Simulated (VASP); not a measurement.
# BaIrO3 (Pm-3m) in VASP: further runs

Runs on BaIrO3. Level: PBEsol. Tasks: single point.

Everything below comes from runs of VASP 6.6.1. Logs are shortened: lines on timing, memory, paths and dates and some standing lists are left out, and cuts for length are marked.

## (1) Starting point

The structure is cubic, space group Pm-3m (No. 221). Conventional cell: a = 3.920 Å, b = 3.920 Å, c = 3.920 Å, α = 90.00°, β = 90.00°, γ = 90.00°. Ba (site symmetry m-3m) has 12 O at 2.77 Å as nearest neighbours. Ir (site symmetry m-3m) has 6 O at 1.96 Å as nearest neighbours. O (site symmetry 4/mmm) has 2 Ir at 1.96 Å as nearest neighbours.

Measurements of this composition are mostly on another form, of space group No. 12.

## (2) Single point, PBEsol

INCAR

```
SYSTEM = BaIrO3
  ALGO = Normal
  EDIFF = 1E-6
  ENCUT = 520
  GGA = PS
  ISIF = 2
  ISMEAR = 0
  LASPH = .True.
  LCHARG = .False.
  LREAL = .False.
  LWAVE = .False.
  NBANDS = 26
  NELM = 60
  PREC = Accurate
  SIGMA = 0.1
```

KPOINTS

```
k-points
0
Gamma
  10 10 10
  0 0 0
```

POSCAR

```
BaIrO3
1.0
    3.9195960695      0.0000000000      0.0000000000
    0.0000000000      3.9195960695      0.0000000000
    0.0000000000      0.0000000000      3.9195960695
Ba Ir O
1 1 3
Direct
    0.5000000000      0.5000000000      0.5000000000
    0.0000000000      0.0000000000      0.0000000000
    0.5000000000      0.0000000000      0.0000000000
    0.0000000000      0.5000000000      0.0000000000
    0.0000000000      0.0000000000      0.5000000000
```

Potentials or basis: VASP PAW PBE potentials, release 64 (Ba_sv, Ir, O).

The run is started by

```
$ cat potpaw_PBE.64/Ba_sv/POTCAR potpaw_PBE.64/Ir/POTCAR potpaw_PBE.64/O/POTCAR > POTCAR
$ mpirun -np 1 vasp_std > vasp.out
```

OUTCAR:

```text
SYSTEM = BaIrO3
   EDIFF = 1E-6
   ENCUT = 520
   GGA = PS
   ISIF = 2
   ISMEAR = 0
   LASPH = .True.
   LREAL = .False.
   NELM = 60
   PREC = Accurate

 ion  position               nearest neighbor table
   1  0.500  0.500  0.500-   3 2.77   4 2.77   5 2.77   3 2.77   4 2.77   3 2.77   5 2.77   3 2.77
                             4 2.77   5 2.77   4 2.77   5 2.77   2 3.39   2 3.39   2 3.39   2 3.39
   2  0.000  0.000  0.000-   3 1.96   4 1.96   5 1.96   5 1.96   4 1.96   3 1.96   1 3.39   1 3.39
                             1 3.39   1 3.39   1 3.39   1 3.39   1 3.39   1 3.39
   3  0.500  0.000  0.000-   2 1.96   2 1.96   1 2.77   1 2.77   1 2.77   1 2.77
   4  0.000  0.500  0.000-   2 1.96   2 1.96   1 2.77   1 2.77   1 2.77   1 2.77
   5  0.000  0.000  0.500-   2 1.96   2 1.96   1 2.77   1 2.77   1 2.77   1 2.77

  LATTYP: Found a simple cubic cell.
 ALAT       =     3.9195960695

  Lattice vectors:

 A1 = (   3.9195960695,   0.0000000000,   0.0000000000)
 A2 = (   0.0000000000,   3.9195960695,   0.0000000000)
 A3 = (   0.0000000000,   0.0000000000,   3.9195960695)

Analysis of symmetry for initial positions (statically):
=====================================================================
 Subroutine PRICEL returns:
 Original cell was already a primitive cell.

 Routine SETGRP: Setting up the symmetry group for a
 simple cubic supercell.

 Subroutine GETGRP returns: Found 48 space group operations
 (whereof 48 operations were pure point group operations)
 out of a pool of 48 trial point group operations.

The static configuration has the point symmetry O_h .

Analysis of symmetry for dynamics (positions and initial velocities):
=====================================================================
 Subroutine PRICEL returns:
 Original cell was already a primitive cell.

 Routine SETGRP: Setting up the symmetry group for a
 simple cubic supercell.

 Subroutine GETGRP returns: Found 48 space group operations
 (whereof 48 operations were pure point group operations)
 out of a pool of 48 trial point group operations.

The dynamic configuration has the point symmetry O_h .

 Subroutine INISYM returns: Found 48 space group operations
 (whereof 48 operations are pure point group operations),
 and found     1 'primitive' translations

----------------------------------------------------------------------------------------

                                     Primitive cell
[... 93 lines left out ...]
   LSORBIT =      F    spin-orbit coupling
   LASPH  =      T    aspherical Exc in radial PAW
   ENCUT  =  520.0 eV  38.22 Ry    6.18 a.u.   7.29  7.29  7.29*2*pi/ulx,y,z
   NELM   =     60;   NELMIN=  2; NELMDL= -5     # of ELM steps
   EDIFF  = 0.1E-05   stopping-criterion for ELM
   LREAL  =      F    real-space projection
   EDIFFG = 0.1E-04   stopping-criterion for IOM
   NSW    =      0    number of steps for IOM
   IBRION =     -1    ionic relax: 0-MD 1-quasi-New 2-CG
   NFREE  =      0    steps in history (QN), initial steepest desc. (CG)
   ISIF   =      2    stress and relaxation
   ISYM   =      2    0-nonsym 1-usesym 2-fastsym
   POTIM  = 0.5000    time-step for ionic-motion
   TEBEG  =    0.0;   TEEND  =   0.0 temperature during run
   PSTRESS=    0.0 pullay stress
   NELECT =      37.0000    total number of electrons
   NUPDOWN=      -1.0000    fix difference up-down
   EMIN   =  10.00;   EMAX   =-10.00  energy-range for DOS
   EFERMI =   0.00;   METHOD = LEGACY
   ISMEAR =     0;   SIGMA  =   0.10  broadening in eV -4-tet -1-fermi 0-gaus
   EFERMI_NEDOS =   21; number of points for ismear=-14 and -15
   IALGO  =     38    algorithm
   IMIX   =      4    mixing-type and parameters
     AMIX     =   0.40;   BMIX     =  1.00
     AMIX_MAG =   1.60;   BMIX_MAG =  1.00
  volume/ion in A,a.u.               =      12.04        81.27
  Fermi-wavevector in a.u.,A,eV,Ry     =   1.391770  2.630064 26.354802  1.937023
  Thomas-Fermi vector in A             =   2.515577
   LORBIT       =      0    0 simple, 1 ext, 2 COOP (PROOUT), +10 PAW based schemes
   GGA     = PS    functional components
   LHFCALC =     F    Hartree Fock is set to
   AEXX    =    0.0000 exact exchange contribution
   IVDW    =     0    specifies the selected vdW correction
   LEPSILON=     F    determine dielectric tensor
   LRPA    =     F    only Hartree local field effects (RPA)
 non-spin polarized calculation
 Gauss-broadening in eV      SIGMA  =   0.10
  energy-cutoff  :      520.00
  volume of cell :       60.22
 maximum number of plane-waves:      1647
 NGX is ok and might be reduce to    30
   NGX = 15   NGY = 15   NGZ = 15

 number of electron      37.0000003 magnetization

 Free energy of the ion-electron system (eV)
  ---------------------------------------------------
  ext. energy  EPLUGINS =         0.00000000
  ---------------------------------------------------
  free energy    TOTEN  =       -35.00360155 eV

  energy without entropy =      -34.98755018  energy(sigma->0) =      -34.99557587

 E-fermi :   6.1590     XC(G=0): -12.1942

 val. band max:        6.1392714597   @ k =   0.1000   0.1000   0.0000
 cond. band min:       6.1620016208   @ k =   0.4000   0.4000   0.0000
 fundamental gap:      0.0227301612
 Fermi energy:         6.1590405442

 k-point     1 :       0.0000    0.0000    0.0000
  band No.  band energies     occupation
      1     -20.4461      2.00000
      2     -13.7680      2.00000
      3     -13.0655      2.00000
      4     -13.0655      2.00000
      5      -5.6647      2.00000
      6      -5.6647      2.00000
[... 685 lines left out ...]
     25      13.2685      0.00000
     26      13.7503      0.00000

 [... further k-points ...]
[... 5 lines left out ...]
  --------------------------------------------------------------------------------------
  -------------------------------------------------------------------------------------
  Total        6.4709169      6.4709169      6.4709169      0.0000000      0.0000000     -0.0000000
  in kB      172.1680114    172.1680114    172.1680114      0.0000000      0.0000000     -0.0000000
  external PRESSURE =     172.1680114 kB  Pullay stress =       0.0000000 kB

 VOLUME and BASIS-vectors are now :
 -----------------------------------------------------------------------------
  energy-cutoff  :      520.00
  volume of cell :       60.22
      direct lattice vectors                 reciprocal lattice vectors
     3.919596069  0.000000000  0.000000000     0.255128330  0.000000000  0.000000000
     0.000000000  3.919596069  0.000000000     0.000000000  0.255128330  0.000000000
     0.000000000  0.000000000  3.919596069     0.000000000  0.000000000  0.255128330

 POSITION                                       TOTAL-FORCE (eV/Angst)
 -----------------------------------------------------------------------------------
      1.95980      1.95980      1.95980         0.000000      0.000000      0.000000
      0.00000      0.00000      0.00000         0.000000      0.000000      0.000000
      1.95980      0.00000      0.00000         0.000000      0.000000      0.000000
      0.00000      1.95980      0.00000         0.000000      0.000000      0.000000
      0.00000      0.00000      1.95980         0.000000      0.000000      0.000000
 -----------------------------------------------------------------------------------
    total drift:                                0.000000     -0.000000      0.000000

  FREE ENERGIE OF THE ION-ELECTRON SYSTEM (eV)
  ---------------------------------------------------
  free  energy   TOTEN  =       -35.0036015507 eV

  energy  without entropy=      -34.9875501800  energy(sigma->0) =      -34.99557587
```

Run time: 1.7 min. Hardware: 1 thread of AMD EPYC 7R43 (Zen 3), shared host; peak memory 0.2 GiB.

What came out:

| Item | Value |
| --- | --- |
| Free energy | -35.0036 eV |
| Pressure | 17.2 GPa |
| Band gap on the k mesh | none (metal or under the smearing width) |

Caveat: so large a pressure means that the cell lies far from this level's equilibrium, or that cutoff or potentials fall short; the potentials were made for another functional, which shifts forces and pressure; an odd number of electrons without spin polarisation forces a metal; a magnetic or distorted state may lie lower. Spin-orbit coupling is left out, which matters for the levels of Ba, Ir.

## (3) Single point, PBEsol

This run uses another cell than the first one, of 12.43 Å³/atom, 1.032 times its volume.

INCAR

```
PREC     = Accurate       # precision mode
ENCUT    = 520            # plane-wave cutoff, eV
EDIFF    = 1E-7           # SCF threshold, eV
ISMEAR   = 0              # smearing method
SIGMA    = 0.1            # smearing width, eV
LREAL    = F              # projectors in reciprocal space
LASPH    = T              # aspherical terms in the spheres
NELM     = 60             # most SCF steps
ALGO     = Normal         # electronic algorithm
ISIF     = 2              # what is computed and relaxed
LWAVE    = F              # write WAVECAR
LCHARG   = F              # write CHGCAR
GGA      = PS             # functional
NBANDS   = 26             # bands
```

KPOINTS

```
Automatic mesh
0
Gamma
  10 10 10
```

POSCAR, as its differences from that of step 2:

```diff
@@ -2,5 +2,5 @@
 1.0
-    3.9195960695      0.0000000000      0.0000000000
-    0.0000000000      3.9195960695      0.0000000000
-    0.0000000000      0.0000000000      3.9195960695
+    3.9608580077      0.0000000000      0.0000000000
+    0.0000000000      3.9608580077      0.0000000000
+    0.0000000000      0.0000000000      3.9608580077
 Ba Ir O
```

Potentials or basis: VASP PAW PBE potentials, release 64 (Ba_sv, Ir, O).

The run is started by

```
$ cat potpaw_PBE.64/Ba_sv/POTCAR potpaw_PBE.64/Ir/POTCAR potpaw_PBE.64/O/POTCAR > POTCAR
$ mpirun -np 1 vasp_std > vasp.out
```

Run time: 1.7 min. Hardware: 1 thread of AMD EPYC 7R43 (Zen 3), shared host; peak memory 0.2 GiB.

The run converged. Its results:

- Free energy: -35.1658 eV
- Pressure: 9.6 GPa
- Band gap on the k mesh: none (metal or under the smearing width)

Levels at points of the mesh, in eV from the Fermi level:
```
           k point  band 16  band 17  band 18  band 19  band 20  band 21  band 22  band 23
(0.00, 0.00, 0.00)    -3.31    -2.49    -2.49    -2.49    -0.39    -0.39     3.10     3.10
(0.50, 0.00, 0.00)    -3.25    -3.25    -0.37    -0.11    -0.11     2.42     5.23     5.80
(0.50, 0.50, 0.00)    -2.22    -0.22    -0.22     0.24     0.84     5.97     5.99     6.46
(0.50, 0.50, 0.50)    -2.13     0.79     0.79     0.79     4.69     4.69     4.69     5.99
```

Caveat: the PAW data sets were made with another functional, which shifts forces and pressure a little; an odd number of electrons without spin polarisation forces a metal; a magnetic or distorted state may lie lower. Spin-orbit coupling is left out, which matters for the levels of Ba, Ir.
